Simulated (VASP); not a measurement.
# A VASP study of Ba2NiTeO6 (PBEsol + U): structure first, properties next, part 2 of 5

Aim: relax Ba2NiTeO6, then compute properties on the relaxed cell. The start is a cell from a database of measured crystal structures.

VASP 6.6.1; PBEsol, DFT+U (Ni d 4 eV), spin-polarised from an antiferromagnetic start; plane waves and PAW (Ba_sv, Ni, Te, O).

So far: Set-up; Full relaxation (PBEsol + U).

## 2. Full relaxation (PBEsol + U) (continued)

From OUTCAR (step 2):

```text
ion  position               nearest neighbor table
   1  0.284  0.432  0.148-  13 2.84  12 2.84  14 2.84  17 2.92  15 2.92  15 2.92  17 2.92  16 2.92
                            16 2.92  19 3.09  18 3.09  20 3.09   6 3.41   6 3.41   6 3.41   5 3.48
   2  0.716  0.568  0.852-  11 2.84   9 2.84  10 2.84  19 2.92  18 2.92  18 2.92  19 2.92  20 2.92
                            20 2.92  17 3.09  15 3.09  16 3.09   5 3.41   5 3.41   5 3.41   6 3.48
   3  0.126  0.747  0.621-  11 2.90   9 2.90   9 2.90  11 2.90  10 2.90  10 2.90  14 2.94  13 2.94
                            12 2.94  19 2.95  18 2.95  20 2.95   7 3.54   7 3.54   7 3.54   8 3.62
   4  0.874  0.253  0.379-  13 2.90  12 2.90  12 2.90  13 2.90  14 2.90  14 2.90  10 2.94  11 2.94
                             9 2.94  17 2.95  15 2.95  16 2.95   7 3.54   7 3.54   7 3.54   8 3.62
   5  0.406  0.189  0.783-  20 2.01  18 2.01  19 2.01  10 2.17   9 2.17  11 2.17   7 2.70   2 3.41
                             2 3.41   2 3.41   1 3.48   3 3.69   3 3.69   3 3.69
   6  0.594  0.811  0.217-  16 2.01  15 2.01  17 2.01  14 2.17  12 2.17  13 2.17   7 2.70   1 3.41
                             1 3.41   1 3.41   2 3.48   4 3.69   4 3.69   4 3.69
   7  0.500  0.000  0.500-  10 1.93  14 1.93  12 1.93   9 1.93  13 1.93  11 1.93   5 2.70   6 2.70
                             3 3.54   4 3.54   3 3.54   4 3.54   3 3.54   4 3.54
   8  0.000  0.000  0.000-  16 1.93  20 1.93  19 1.93  17 1.93  15 1.93  18 1.93   3 3.62   4 3.62
                             1 3.63   2 3.63   2 3.63   1 3.63   1 3.63   2 3.63
   9  0.153  0.234  0.622-   7 1.93   5 2.17   2 2.84   3 2.90   3 2.90   4 2.94
  10  0.612  0.234  0.622-   7 1.93   5 2.17   2 2.84   3 2.90   3 2.90   4 2.94
  11  0.612  0.775  0.622-   7 1.93   5 2.17   2 2.84   3 2.90   3 2.90   4 2.94
  12  0.847  0.766  0.378-   7 1.93   6 2.17   1 2.84   4 2.90   4 2.90   3 2.94
  13  0.388  0.225  0.378-   7 1.93   6 2.17   1 2.84   4 2.90   4 2.90   3 2.94
  14  0.388  0.766  0.378-   7 1.93   6 2.17   1 2.84   4 2.90   4 2.90   3 2.94
  15  0.273  0.922  0.117-   8 1.93   6 2.01   1 2.92   1 2.92   4 2.95   2 3.09
  16  0.804  0.922  0.117-   8 1.93   6 2.01   1 2.92   1 2.92   4 2.95   2 3.09
  17  0.804  0.391  0.117-   8 1.93   6 2.01   1 2.92   1 2.92   4 2.95   2 3.09
  18  0.727  0.078  0.883-   8 1.93   5 2.01   2 2.92   2 2.92   3 2.95   1 3.09
  19  0.196  0.609  0.883-   8 1.93   5 2.01   2 2.92   2 2.92   3 2.95   1 3.09
  20  0.196  0.078  0.883-   8 1.93   5 2.01   2 2.92   2 2.92   3 2.95   1 3.09

  LATTYP: Found a trigonal (rhomboedric) cell.
 ALAT       =    10.1021949215
 COS(alpha) =     0.8353563001

 Subroutine GETGRP returns: Found 12 space group operations
 (whereof 12 operations were pure point group operations)

The static configuration has the point symmetry D_3d.

 Found     32 irreducible k-points:

   k-points           NKPTS =     32   k-points in BZ     NKDIM =     32   number of bands    NBANDS=    102

   dimension x,y,z NGX =    48 NGY =   48 NGZ =   80
   dimension x,y,z NGXF=    96 NGYF=   96 NGZF=  160

   ENCUT  =  520.0 eV  38.22 Ry    6.18 a.u.  10.78 10.78 18.78*2*pi/ulx,y,z

   NELECT =     144.0000    total number of electrons

 k-points in reciprocal lattice and weights: Automatic mesh
   0.00000000  0.00000000  0.00000000       0.005
   0.16666667 -0.00000000  0.00000000       0.028
   0.33333333 -0.00000000  0.00000000       0.028
   0.50000000 -0.00000000 -0.00000000       0.014
  -0.00000000  0.16666667 -0.00000000       0.028
   0.33333333  0.16666667 -0.00000000       0.028
   0.50000000  0.16666667  0.00000000       0.056
  -0.33333333  0.16666667  0.00000000       0.056
  -0.16666667  0.16666667 -0.00000000       0.056
[...]
-0.16666667  0.16666667  0.33333333       0.028
   0.00000000  0.00000000  0.50000000       0.005

atom =   5  type =  2  l = 2

 onsite density matrix

spin component  1

  0.9891 -0.0000  0.0000 -0.0189 -0.0000
 -0.0000  1.0064 -0.0000  0.0000 -0.0189
  0.0000 -0.0000  0.9755 -0.0000 -0.0000
 -0.0189  0.0000 -0.0000  1.0064  0.0000
 -0.0000 -0.0189 -0.0000  0.0000  0.9891

spin component  2

  0.7107  0.0000  0.0000  0.3699 -0.0000
  0.0000  0.4541 -0.0000 -0.0000  0.3699
  0.0000 -0.0000  0.9711  0.0000 -0.0000
  0.3699 -0.0000  0.0000  0.4541 -0.0000
 -0.0000  0.3699 -0.0000 -0.0000  0.7107

 occupancies and eigenvectors

  o =  0.1909  v =  0.0000  0.0000  0.0000  0.0000  0.0000 -0.0000  0.8148 -0.0000  0.0000 -0.5798      0.0000  0.0000  0.0000  0.0000  0.0000  0.0000  0.0000  0.0000  0.0000  0.0000
  o =  0.1909  v =  0.0000  0.0000  0.0000  0.0000  0.0000 -0.5798 -0.0000  0.0000  0.8148  0.0000      0.0000  0.0000  0.0000  0.0000  0.0000  0.0000  0.0000  0.0000  0.0000  0.0000
  o =  0.9711  v =  0.0000  0.0000  0.0000  0.0000  0.0000  0.0000 -0.0000 -1.0000  0.0000 -0.0000      0.0000  0.0000  0.0000  0.0000  0.0000  0.0000  0.0000  0.0000  0.0000  0.0000
  o =  0.9739  v =  0.0000  0.0000  0.0000  0.0000  0.0000  0.8148  0.0000 -0.0000  0.5798  0.0000      0.0000  0.0000  0.0000  0.0000  0.0000  0.0000  0.0000  0.0000  0.0000  0.0000
  o =  0.9739  v =  0.0000  0.0000  0.0000  0.0000  0.0000 -0.0000  0.5798 -0.0000 -0.0000  0.8148      0.0000  0.0000  0.0000  0.0000  0.0000  0.0000  0.0000  0.0000  0.0000  0.0000
  o =  0.9755  v =  0.0000  0.0000  1.0000  0.0000  0.0000  0.0000  0.0000  0.0000  0.0000  0.0000      0.0000  0.0000  0.0000  0.0000  0.0000  0.0000  0.0000  0.0000  0.0000  0.0000
  o =  0.9770  v = -0.8418 -0.0000  0.0000 -0.5398 -0.0000  0.0000  0.0000  0.0000  0.0000  0.0000      0.0000  0.0000  0.0000  0.0000  0.0000  0.0000  0.0000  0.0000  0.0000  0.0000
  o =  0.9770  v =  0.0000  0.5398 -0.0000 -0.0000  0.8418  0.0000  0.0000  0.0000  0.0000  0.0000      0.0000  0.0000  0.0000  0.0000  0.0000  0.0000  0.0000  0.0000  0.0000  0.0000
  o =  1.0185  v =  0.0000  0.8418  0.0000  0.0000 -0.5398  0.0000  0.0000  0.0000  0.0000  0.0000      0.0000  0.0000  0.0000  0.0000  0.0000  0.0000  0.0000  0.0000  0.0000  0.0000
  o =  1.0185  v =  0.5398 -0.0000  0.0000 -0.8418 -0.0000  0.0000  0.0000  0.0000  0.0000  0.0000      0.0000  0.0000  0.0000  0.0000  0.0000  0.0000  0.0000  0.0000  0.0000  0.0000

atom =   6  type =  2  l = 2

 onsite density matrix

spin component  1

spin component  2

 occupancies and eigenvectors

  o =  0.1909  v = -0.0000  0.8148 -0.0000  0.0000 -0.5798  0.0000  0.0000  0.0000  0.0000  0.0000      0.0000  0.0000  0.0000  0.0000  0.0000  0.0000  0.0000  0.0000  0.0000  0.0000
  o =  0.1909  v = -0.5798 -0.0000  0.0000  0.8148  0.0000  0.0000  0.0000  0.0000  0.0000  0.0000      0.0000  0.0000  0.0000  0.0000  0.0000  0.0000  0.0000  0.0000  0.0000  0.0000
[...]
6 -86.6133       7 -91.2443       8 -91.3275       9 -69.8855      10 -69.8855
      11 -69.8855      12 -69.8855      13 -69.8855      14 -69.8855      15 -69.7577
      16 -69.7577      17 -69.7577      18 -69.7577      19 -69.7577      20 -69.7577

 E-fermi :   3.8957

 spin component 1
 k-point     1 :       0.0000    0.0000    0.0000
  band No.  band energies     occupation
    ...
     68       3.4397      1.00000
     69       3.4397      1.00000
     70       3.6187      1.00000
     71       3.6319      1.00000
     72       3.6319      1.00000
     73       6.2991      0.00000
     74       7.0362      0.00000
     75       7.0362      0.00000
     76       7.3738      0.00000
     77       8.9730      0.00000
    ...

 k-point     2 :       0.1667   -0.0000    0.0000
  band No.  band energies     occupation
    ...
     68       3.4041      1.00000
     69       3.4512      1.00000
     70       3.4670      1.00000
     71       3.5555      1.00000
     72       3.6424      1.00000
     73       6.4145      0.00000
     74       7.0455      0.00000
     75       7.1006      0.00000
     76       7.5805      0.00000
     77       9.1293      0.00000
    ...

 k-point     3 :       0.3333   -0.0000    0.0000
  band No.  band energies     occupation
    ...
     68       3.2446      1.00000
     69       3.4572      1.00000
     70       3.4892      1.00000
     71       3.5681      1.00000
     72       3.6473      1.00000
     73       6.3411      0.00000
     74       7.0570      0.00000
     75       7.4829      0.00000
     76       7.9804      0.00000
     77       9.6395      0.00000
    ...

 k-point     4 :       0.5000   -0.0000   -0.0000
  band No.  band energies     occupation
    ...
     68       3.2032      1.00000
     69       3.4538      1.00000
     70       3.5120      1.00000
     71       3.5867      1.00000
     72       3.6542      1.00000
     73       6.2849      0.00000
     74       7.0603      0.00000
     75       7.6262      0.00000
     76       8.2476      0.00000
     77      10.0282      0.00000
    ...

 k-point     5 :      -0.0000    0.1667   -0.0000
  band No.  band energies     occupation
    ...
     68       3.4113      1.00000
     69       3.4546      1.00000
     70       3.4688      1.00000
     71       3.5502      1.00000
     72       3.6410      1.00000
     73       6.4198      0.00000
     74       7.0403      0.00000
     75       7.1341      0.00000
     76       7.5626      0.00000
     77       9.0093      0.00000
    ...

 k-point     6 :       0.3333    0.1667   -0.0000
  band No.  band energies     occupation
    ...
     68       3.3357      1.00000
     69       3.4575      1.00000
     70       3.4777      1.00000
     71       3.5278      1.00000
     72       3.5867      1.00000
     73       6.3756      0.00000
     74       7.0314      0.00000
     75       7.4010      0.00000
     76       7.8760      0.00000
     77       9.4808      0.00000
    ...

  Total       -0.0156100     -0.0156100      0.1114540      0.0000000     -0.0000000      0.0000000
  in kB       -0.0906773     -0.0906773      0.6474275      0.0000000     -0.0000000      0.0000000
  external PRESSURE =       0.1553576 kB  Pullay stress =       0.0000000 kB

  energy-cutoff  :      520.00
  volume of cell :      275.81
      direct lattice vectors                 reciprocal lattice vectors
    -2.894430573  5.013300811  0.000000000    -0.172745550  0.099734690  0.035073627
     2.894430573  5.013300811  0.000000000     0.172745550  0.099734690 -0.070147254
    -2.894430573 -1.671100270 -9.503816993    -0.000000000  0.000000000 -0.105220881

 POSITION                                       TOTAL-FORCE (eV/Angst)
 -----------------------------------------------------------------------------------
      0.00000      3.34220     -1.38256        -0.000000     -0.000000      0.004955
     -2.89443      5.01330     -8.12126        -0.000000      0.000000     -0.004955
     -0.00000      3.34220     -5.92248        -0.000000     -0.000000      0.008191
     -2.89443      5.01330     -3.58134         0.000000      0.000000     -0.008191
     -2.89443      1.67110     -7.40960         0.000000     -0.000000      0.003347
     -0.00000      6.68440     -2.09421        -0.000000      0.000000     -0.003347
      0.00000      6.68440     -4.75191        -0.000000     -0.000000      0.000000
      0.00000      3.34220     -9.50382        -0.000000     -0.000000      0.000000
     -1.56151      0.90154     -5.93630        -0.005786      0.003341      0.002871
     -2.89443      3.21023     -5.93630         0.000000     -0.006681      0.002871
     -1.33292      5.91484     -5.93630         0.005786      0.003341      0.002871
     -1.33292      7.45396     -3.56751         0.005786     -0.003341     -0.002871
     -1.56151      2.44066     -3.56751        -0.005786     -0.003341     -0.002871
      0.00000      5.14527     -3.56751        -0.000000      0.006681     -0.002871
      1.52749      5.80251     -1.13038        -0.007098      0.004098      0.004341
     -0.00000      8.44819     -1.13038        -0.000000     -0.008196      0.004341
     -1.52749      5.80251     -1.13038         0.007098      0.004098      0.004341
     -4.42192      2.55300     -8.37344         0.007098     -0.004098     -0.004341
     -1.36694      2.55300     -8.37344        -0.007098     -0.004098     -0.004341
     -2.89443     -0.09269     -8.37344        -0.000000      0.008196     -0.004341
 -----------------------------------------------------------------------------------
    total drift:                               -0.000000      0.000000     -0.000000

  FREE ENERGIE OF THE ION-ELECTRON SYSTEM (eV)
  ---------------------------------------------------
  free  energy   TOTEN  =      -125.7199222399 eV

  energy  without entropy=     -125.7199222399  energy(sigma->0) =     -125.71992224

 reached required accuracy - stopping structural energy minimisation

 total charge
# of ion       s       p       d       tot
------------------------------------------
    1        1.994   5.620   0.257   7.871
    2        1.994   5.620   0.257   7.871
    3        1.997   5.622   0.272   7.891
    4        1.997   5.622   0.272   7.891
    5        0.347   0.447   8.240   9.033
    6        0.347   0.447   8.240   9.033
    7        1.213   1.629   0.545   3.388
    8        1.201   1.563   0.520   3.285
    9        1.570   3.431   0.000   5.001
   10        1.570   3.431   0.000   5.001
   11        1.570   3.431   0.000   5.001
   12        1.570   3.431   0.000   5.001
   13        1.570   3.431   0.000   5.001
   14        1.570   3.431   0.000   5.001
   15        1.558   3.460   0.000   5.018
   16        1.558   3.460   0.000   5.018
   17        1.558   3.460   0.000   5.018
   18        1.558   3.460   0.000   5.018
   19        1.558   3.460   0.000   5.018
   20        1.558   3.460   0.000   5.018
--------------------------------------------------
tot         29.855  67.919  18.602 116.376

 magnetization (x)
# of ion       s       p       d       tot
------------------------------------------
    1        0.000   0.000   0.001   0.001
    2       -0.000  -0.000  -0.001  -0.001
    3       -0.000  -0.001  -0.005  -0.007
    4        0.000   0.001   0.005   0.007
    5        0.005   0.004   1.665   1.674
    6       -0.005  -0.004  -1.665  -1.674
    7        0.000   0.000   0.000   0.000
    8        0.000   0.000   0.000   0.000
    9        0.003   0.046   0.000   0.049
   10        0.003   0.046   0.000   0.049
   11        0.003   0.046   0.000   0.049
   12       -0.003  -0.046   0.000  -0.049
   13       -0.003  -0.046   0.000  -0.049
   14       -0.003  -0.046   0.000  -0.049
   15       -0.006  -0.015   0.000  -0.021
   16       -0.006  -0.015   0.000  -0.021
   17       -0.006  -0.015   0.000  -0.021
   18        0.006   0.015   0.000   0.021
   19        0.006   0.015   0.000   0.021
   20        0.006   0.015   0.000   0.021
--------------------------------------------------
tot          0.000   0.000   0.000   0.000

[... 1 further part left out ...]
```

CONTCAR:

```
Ba2NiTeO6
   1.00000000000000
    -2.8944305728295436    5.0133008110832327    0.0000000000000517
     2.8944305728295436    5.0133008110832327    0.0000000000000517
    -2.8944305728295436   -1.6711002703278890   -9.5038169930708598
  Ba              Ni              Te              O
     4     2     2    12
Direct
     0.2848420371833801    0.4303159256332397    0.1454738884498596
     0.7151579628166197    0.5696840743667602    0.8545261115501404
     0.1256105458647138    0.7487789082705725    0.6231683624058657
     0.8743894541352861    0.2512210917294275    0.3768316375941343
     0.4067849640457779    0.1864300719084513    0.7796451078626735
     0.5932150359542222    0.8135699280915487    0.2203548921373266
     0.5000000000000000    1.0000000000000000    0.5000000000000000
     0.0000000000000000    1.0000000000000000    1.0000000000000000
     0.1514503306731554    0.2365863411027576    0.6246230128786707
     0.6119633282240872    0.2365863411027576    0.6246230128786707
     0.6119633282240872    0.7760733435518190    0.6246230128786707
     0.8485496693268445    0.7634136588972424    0.3753769871213293
     0.3880366717759131    0.2239266564481812    0.3753769871213293
     0.3880366717759131    0.7634136588972424    0.3753769871213293
     0.2751979524552707    0.9218708170428059    0.1189395865408900
     0.8029312305019161    0.9218708170428059    0.1189395865408900
     0.8029312305019161    0.3941375389961607    0.1189395865408900
     0.7248020475447292    0.0781291829571939    0.8810604134591100
     0.1970687694980839    0.6058624610038393    0.8810604134591100
     0.1970687694980839    0.0781291829571939    0.8810604134591100
```

The magnetic state follows from one typed start and may not be the lowest. The gap is read on the k-mesh alone, so it is an upper bound where the band edges lie off the mesh. Harder data sets than Ba_sv exist (the GW ones), and pressures, volumes and forces can shift noticeably with them. The PAW data sets were made with PBE, which is usual practice but a small mismatch for other functionals. The run keeps the 12 symmetry operations of its start, so it cannot find a distortion of lower symmetry.

The steps of the relaxation:

| step | energy less that of the first step (eV) | largest force (eV/Å) | pressure (GPa) | volume (Å³) |
| --- | --- | --- | --- | --- |
| 1 | 0.0000 | 0.4477 | 0.24 | 277.40 |
| 2 | -0.0432 | 0.2040 | -1.45 | 278.22 |
| 3 | -0.0472 | 0.2415 | -1.12 | 278.04 |
| 4 | -0.0610 | 0.1162 | 0.47 | 274.56 |
| 5 | -0.0621 | 0.1063 | 0.16 | 275.28 |
| 6 | -0.0647 | 0.0860 | 0.10 | 275.50 |
| 7 | -0.0660 | 0.0618 | 0.04 | 275.77 |
| 8 | -0.0670 | 0.0321 | -0.11 | 276.05 |
| 9 | -0.0670 | 0.0254 | -0.09 | 276.02 |
| 10 | -0.0672 | 0.0202 | 0.06 | 275.78 |
| 11 | -0.0672 | 0.0231 | 0.06 | 275.75 |
| 12 | -0.0675 | 0.0093 | 0.02 | 275.81 |

| conventional cell, symmetrised | before | after | change |
| --- | --- | --- | --- |
| a (Å) | 5.797 | 5.789 | -0.1 % |
| b (Å) | 5.797 | 5.789 | -0.1 % |
| c (Å) | 28.595 | 28.511 | -0.3 % |
| volume (Å³/atom) | 13.87 | 13.79 | -0.6 % |

The atoms that moved most (Å, as changes of fractional coordinates times the final cell):

| atom | dx | dy | dz | length |
| --- | --- | --- | --- | --- |
| Ni6 | 0.000 | 0.000 | -0.037 | 0.037 |
| Ni5 | 0.000 | 0.000 | 0.037 | 0.037 |
| Ba1 | 0.000 | 0.000 | 0.025 | 0.025 |
| Ba2 | 0.000 | 0.000 | -0.025 | 0.025 |
| O14 | 0.000 | -0.005 | 0.024 | 0.025 |
| O10 | 0.000 | 0.005 | -0.024 | 0.025 |
| O11 | -0.004 | -0.003 | -0.024 | 0.025 |
| O12 | -0.004 | 0.003 | 0.024 | 0.025 |

The relaxed structure:

```cif
data_structure
_symmetry_space_group_name_H-M 'P 1'
_symmetry_Int_Tables_number 1
_cell_length_a 5.7889
_cell_length_b 5.7889
_cell_length_c 10.0744
_cell_angle_alpha 106.697
_cell_angle_beta 90.000
_cell_angle_gamma 60.000
_cell_volume 275.81
loop_
_atom_site_label
_atom_site_type_symbol
_atom_site_fract_x
_atom_site_fract_y
_atom_site_fract_z
_atom_site_occupancy
Ba1 Ba 0.28484 0.43032 0.14547 1
Ba2 Ba 0.71516 0.56968 0.85453 1
Ba3 Ba 0.12561 0.74878 0.62317 1
Ba4 Ba 0.87439 0.25122 0.37683 1
Ni5 Ni 0.40678 0.18643 0.77965 1
Ni6 Ni 0.59322 0.81357 0.22035 1
Te7 Te 0.50000 0.00000 0.50000 1
Te8 Te 0.00000 0.00000 0.00000 1
O9 O 0.15145 0.23659 0.62462 1
O10 O 0.61196 0.23659 0.62462 1
O11 O 0.61196 0.77607 0.62462 1
O12 O 0.84855 0.76341 0.37538 1
O13 O 0.38804 0.22393 0.37538 1
O14 O 0.38804 0.76341 0.37538 1
O15 O 0.27520 0.92187 0.11894 1
O16 O 0.80293 0.92187 0.11894 1
O17 O 0.80293 0.39414 0.11894 1
O18 O 0.72480 0.07813 0.88106 1
O19 O 0.19707 0.60586 0.88106 1
O20 O 0.19707 0.07813 0.88106 1
```

Numbers from this step:

- electrons: 144
- bands: 102
- irreducible k-points: 32
- symmetry operations: 12
- free energy (TOTEN): -125.7199 eV
- Fermi energy: 3.896 eV
- pressure: 0.01554 GPa
- metallic: no
- valence top at k: -0.3333, 0, 0.3333
- conduction bottom at k: 0, 0.5, 0
- least direct gap at k: 0, 0.5, 0
- SCF cycles over all ionic steps: 90
- gap on the k-mesh: 2.582 eV
- least direct gap on the k-mesh: 2.588 eV

Spin moment in the PAW sphere by atom:

| atom | spin moment in the PAW sphere (μB) |
| --- | --- |
| Ba1 | 0.00 |
| Ba2 | 0.00 |
| Ba3 | -0.01 |
| Ba4 | 0.01 |
| Ni5 | 1.67 |
| Ni6 | -1.67 |
| Te7 | 0.00 |
| Te8 | 0.00 |
| O9 | 0.05 |
| O10 | 0.05 |
| O11 | 0.05 |
| O12 | -0.05 |
| O13 | -0.05 |
| O14 | -0.05 |
| O15 | -0.02 |
| O16 | -0.02 |
| O17 | -0.02 |
| O18 | 0.02 |
| O19 | 0.02 |
| O20 | 0.02 |

It ends with a largest force of 0.009 eV/Å and a pressure of 0.02 GPa. The volume lies -0.6 % from that of the database's start, which holds the thermal and zero-point expansion of its experiment.

Wall times in the study that this comes from, which may hold more runs than are used here (VASP, PBEsol+U, spin-polarised, Ba2NiTeO6, 20 atoms, cutoff 520 eV), all on 8 MPI ranks of AMD EPYC 9R45 (Zen 5), shared host:

| run | k-mesh | wall time |
| --- | --- | --- |
| cell relaxation | 6×6×6 | 24 min |
| SCF | 6×6×6 | 3.8 min |
| SCF and bands | 6×6×6 | 12 min |
| SCF and DOS | 8×8×8 | 10 min |

(Continued in part 3 of 5.)

[Lines on the potential files, build, host, timing and source positions are cut from VASP's logs without a mark.]

[Logs are printed without paths, hosts, clocks, repeated set-up lines and the standing remarks that a program may print on its own settings, such as how far it seeks lower states.]

[Hosts, paths, dates, database ids (printed as entryN), source tags and the programs' standing remarks are cut or masked in the printed files.]

[A measured line is paired with the nearest computed mode of its activity, which favours agreement.]

[In band tables of VASP the shares of atoms and orbitals are scaled to a sum of 1 inside the atoms' spheres.]
